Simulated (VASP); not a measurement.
A run of VASP 6.6.1 is set up as follows.

Contents of INCAR:

```
SYSTEM = VMo
PREC = Accurate
ENCUT = 520
EDIFF = 1E-6
ISMEAR = -1
SIGMA = 0.05
LREAL = .FALSE.
LASPH = .TRUE.
NELM = 80
ALGO = Normal
ISIF = 2
LWAVE = .FALSE.
LCHARG = .FALSE.
GGA = PS
NBANDS = 20
```

The input KPOINTS:

```
Automatic mesh
0
G
  14 14 9
  0 0 0
```

The input POSCAR:

```
VMo
1.0
    1.3316501375     -1.9265400736      0.0000000000
    1.3316501375      1.9265400736      0.0000000000
    0.0000000000      0.0000000000      3.6633361191
V Mo
1 1
Direct
    0.5000000000      0.5000000000      0.5000000000
    0.0000000000      0.0000000000      0.0000000000
```

Potentials or basis: VASP PAW PBE potentials, release 64 (V_sv, Mo_sv).

Run with:

```bash
$ cat potpaw_PBE.64/V_sv/POTCAR potpaw_PBE.64/Mo_sv/POTCAR > POTCAR
$ mpirun -np 1 vasp_std > vasp.out
```

Task: Estimate the pressure.

Result: 219.3 GPa.

Task: Predict the band gap on the k mesh.

Result: Zero (an odd number of electrons rules out a gap without spin polarisation).

Stress tensor (GPa, compression positive):
```
222.34   0.00   0.00
  0.00 215.47   0.00
  0.00   0.00 220.10
```

Caveat: the stress differs along the axes, from 215 to 222 GPa; the PAW data sets were made with another functional, which shifts forces and pressure a little.

Run time: a run of the PBEsol single point behind this (2 atoms in its input) took 54 s of wall time on one MPI rank of Intel Xeon Platinum 8375C (Ice Lake). The host was shared with other jobs.
